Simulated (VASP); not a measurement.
# Mg2Sn: relaxed cell and zone-centre modes, part 2 of 2

What lattice and vibrations does Mg2Sn have at one level of theory? The starting structure is a measured crystal structure from the Crystallography Open Database. All runs use PBEsol.

VASP 6.6.1.

So far. Step 2 (Relaxation): The relaxed cell holds 25.515 Å³ an atom, with a = 6.740 Å (+0.0 % against the database cell). Pressures at 0.985 and 1.015 times this volume, from two more relaxations that aren't shown, give a bulk modulus of 43.9 GPa. Step 3 (Modes of the relaxed cell): The zone-centre modes at 25.515 Å³ an atom are T2g 216.6, T1u 191.6 cm⁻¹.

The database entry behind the starting cell differs from later determinations by our own check (about 0.4 % short), so it need not match the best structure at ambient conditions.

**4. Modes at 0.97 of that volume (continued)**

Level of this step: PBEsol; plane waves and PAW (Sn_d, Mg) (VASP).

OUTCAR, selected parts (step 4):

```text
  Total        0.6656215      0.6656215      0.6656215      0.0000000      0.0000000     -0.0000000
  in kB       14.3629735     14.3629735     14.3629735      0.0000000      0.0000000     -0.0000000
  external PRESSURE =      14.3629735 kB  Pullay stress =       0.0000000 kB

 POSITION                                       TOTAL-FORCE (eV/Angst)
 -----------------------------------------------------------------------------------
      0.00000      0.00000      0.00000         0.000000      0.000000      0.000000
      5.00394      5.00394      5.00394         0.000000     -0.000000      0.000000
      1.66798      1.66798      1.66798        -0.000000      0.000000     -0.000000
 -----------------------------------------------------------------------------------
    total drift:                               -0.000000      0.000000      0.000000

[... 1 part as in an earlier step ...]

[... 1 further part left out ...]
```

The zone-centre modes at 24.750 Å³ an atom are T2g 227.3, T1u 202.3 cm⁻¹.

**5. Modes at 1.03 of that volume**

Shape and positions were first relaxed at this volume, in a run that isn't shown.

INCAR reads:

```
SYSTEM = Mg2Sn
PREC = Accurate
ENCUT = 500
EDIFF = 1E-08
NELM = 100
ISMEAR = 0
SIGMA = 0.05
LREAL = .FALSE.
ALGO = Normal
GGA = PS
NBANDS = 15
LORBIT = 11
LWAVE = .FALSE.
LCHARG = .FALSE.
KPAR = 4
IBRION = 8
ISIF = 2
```

POSCAR reads:

```
Mg2Sn
1.0
    0.0000000000      3.4033740978      3.4033740978
    3.4033740978      0.0000000000      3.4033740978
    3.4033740978      3.4033740978      0.0000000000
Sn Mg
1 2
Direct
    0.0000000000      0.0000000000      0.0000000000
    0.7500000000      0.7500000000      0.7500000000
    0.2500000000      0.2500000000      0.2500000000
```

KPOINTS reads:

```
Automatic mesh
0
Gamma
12 12 12
0 0 0
```

The projector-augmented-wave data sets are Sn_d and Mg (PBE family, release 64).

The run is started by

```bash
$ mpirun -np 4 vasp_std
```

Output:

```text
[... set-up lines as in an earlier step ...]
 entering main loop
       N       E                     dE             d eps       ncg     rms          rms(c)
DAV:   1     0.912674427379E+02    0.91267E+02   -0.82311E+03  2160   0.122E+03
DAV:   2    -0.128919467957E+01   -0.92557E+02   -0.89916E+02  2279   0.299E+02
DAV:   3    -0.847812475912E+01   -0.71889E+01   -0.71230E+01  2825   0.772E+01
DAV:   4    -0.866185428610E+01   -0.18373E+00   -0.18371E+00  2546   0.133E+01
[...]
DAV:  13    -0.832526327341E+01    0.17598E-06   -0.15952E-06  2930   0.140E-02    0.221E-03
DAV:  14    -0.832526329752E+01   -0.24110E-07   -0.43518E-08  2475   0.143E-03    0.114E-03
DAV:  15    -0.832526330482E+01   -0.73051E-08   -0.44615E-09  1794   0.773E-04
   1 F= -.83252633E+01 E0= -.83250541E+01  d E =-.418445E-03
 Linear response reoptimize wavefunctions to high precision
DAV:   1    -0.832526329595E+01    0.88776E-08   -0.77879E-10  2061   0.212E-04
DAV:   2    -0.832526329601E+01   -0.60481E-10   -0.11533E-10  1458   0.111E-04
 Linear response DOF=           2
 Linear response progress:
[...]
RMM:   9    -0.224002903536E+00   -0.17231E-05   -0.29131E-08  9970   0.972E-04    0.103E-04
RMM:  10    -0.224000275433E+00    0.26281E-05   -0.17600E-09  9166   0.423E-04    0.371E-05
RMM:  12    -0.224000163155E+00   -0.13954E-06   -0.61943E-10 10315   0.814E-05    0.569E-06
 first order change of Fermi-energy   0.72574E-03
 force on displaced ion       1 direction 1 :  -4.159   0.000   0.000
 Linear response progress:
  Degree of freedom:   2/  2
       N       E                     dE             d eps       ncg     rms          rms(c)
RMM:   1    -0.261839096766E-02   -0.26184E-02   -0.15673E-03 18155   0.365E-01
RMM:   2    -0.223026963848E-02    0.38812E-03   -0.46897E-04 14341   0.123E-01    0.256E-02
RMM:   3    -0.220181902319E-02    0.28451E-04   -0.94472E-05 14817   0.400E-02    0.151E-02
RMM:   4    -0.218464658680E-02    0.17172E-04   -0.82112E-06 15620   0.205E-02    0.277E-03
[...]
RMM:   8    -0.217699663799E-02   -0.12560E-06   -0.17128E-09 16539   0.144E-04    0.348E-05
RMM:   9    -0.217701644721E-02   -0.19809E-07   -0.69219E-09 16372   0.531E-05    0.406E-06
RMM:  10    -0.217701968566E-02   -0.32384E-08    0.16438E-10 17445   0.158E-05    0.179E-06
 first order change of Fermi-energy  -0.38040E-05
 force on displaced ion       2 direction 1 :  -2.942  -0.000  -0.000
 Linear response finished
```

Elapsed: 4 min, on 4 MPI ranks of Intel Xeon Platinum 8488C (Sapphire Rapids), shared host; peak memory 3.2 GiB; 16 min of CPU time.

Parts of OUTCAR (step 5):

```text
  Total       -0.5992969     -0.5992969     -0.5992969      0.0000000      0.0000000      0.0000000
  in kB      -12.1784939    -12.1784939    -12.1784939      0.0000000      0.0000000      0.0000000
  external PRESSURE =     -12.1784939 kB  Pullay stress =       0.0000000 kB

 POSITION                                       TOTAL-FORCE (eV/Angst)
 -----------------------------------------------------------------------------------
      0.00000      0.00000      0.00000        -0.000000     -0.000000     -0.000000
      5.10506      5.10506      5.10506        -0.000000     -0.000000     -0.000000
      1.70169      1.70169      1.70169         0.000000      0.000000      0.000000
 -----------------------------------------------------------------------------------
    total drift:                               -0.000000      0.000000      0.000000

[... 1 part as in an earlier step ...]

[... 1 further part left out ...]
```

The log as kept lacks single lines of electronic cycles.

The zone-centre modes at 26.281 Å³ an atom are T2g 206.2, T1u 181.2 cm⁻¹.

**6. The runs compared**

```
                         run  volume (Å³/atom)    T2g    T1u  core minutes
                  relaxation            25.515      -      -          1.16
   modes of the relaxed cell            25.515  216.6  191.6          14.7
modes at 0.97 of that volume             24.75  227.3  202.3          15.7
modes at 1.03 of that volume            26.281  206.2  181.2          15.8
```

Modes are in cm⁻¹, degenerate ones as one, matched by symmetry and order. A number in brackets counts the listed modes of one symmetry from the lowest. The symmetry labels come from an automatic analysis and can be wrong where levels nearly coincide. Core minutes are wall time times ranks of the run shown, on a shared host.

**7. Summary of results**

| Property | Result |
| --- | --- |
| relaxed volume | 25.52 Å³/atom |
| bulk modulus from two volumes | 43.9 GPa |
| mode T2g | 216.6 cm⁻¹ |
| mode T1u | 191.6 cm⁻¹ |
| Grüneisen parameter of T2g | 1.62 |
| Grüneisen parameter of T1u | 1.83 |

**Reading.** At the PBEsol level Mg2Sn relaxes to 25.52 Å³ an atom. The mode Grüneisen parameters, from the cells at 0.97 and 1.03 of the volume, run from 1.62 (T2g) to 1.83 (T1u). At a gap this small, or none, the modes can hang strongly on the k mesh, which isn't tested here. The frequencies are harmonic; if the crystal really has a gap, the splitting of its polar modes by their long-range field is missing too. All values are for a static lattice. Further runs on this material are not shown.

[Lines on the potential files, build, host, timing and source positions are cut from VASP's logs without a mark.]

[Logs are printed without paths, hosts, clocks, repeated set-up lines and the standing remarks that a program may print on its own settings, such as how far it seeks lower states.]

[Hosts, paths, dates, database ids (printed as entryN), source tags and the programs' standing remarks are cut or masked in the printed files.]
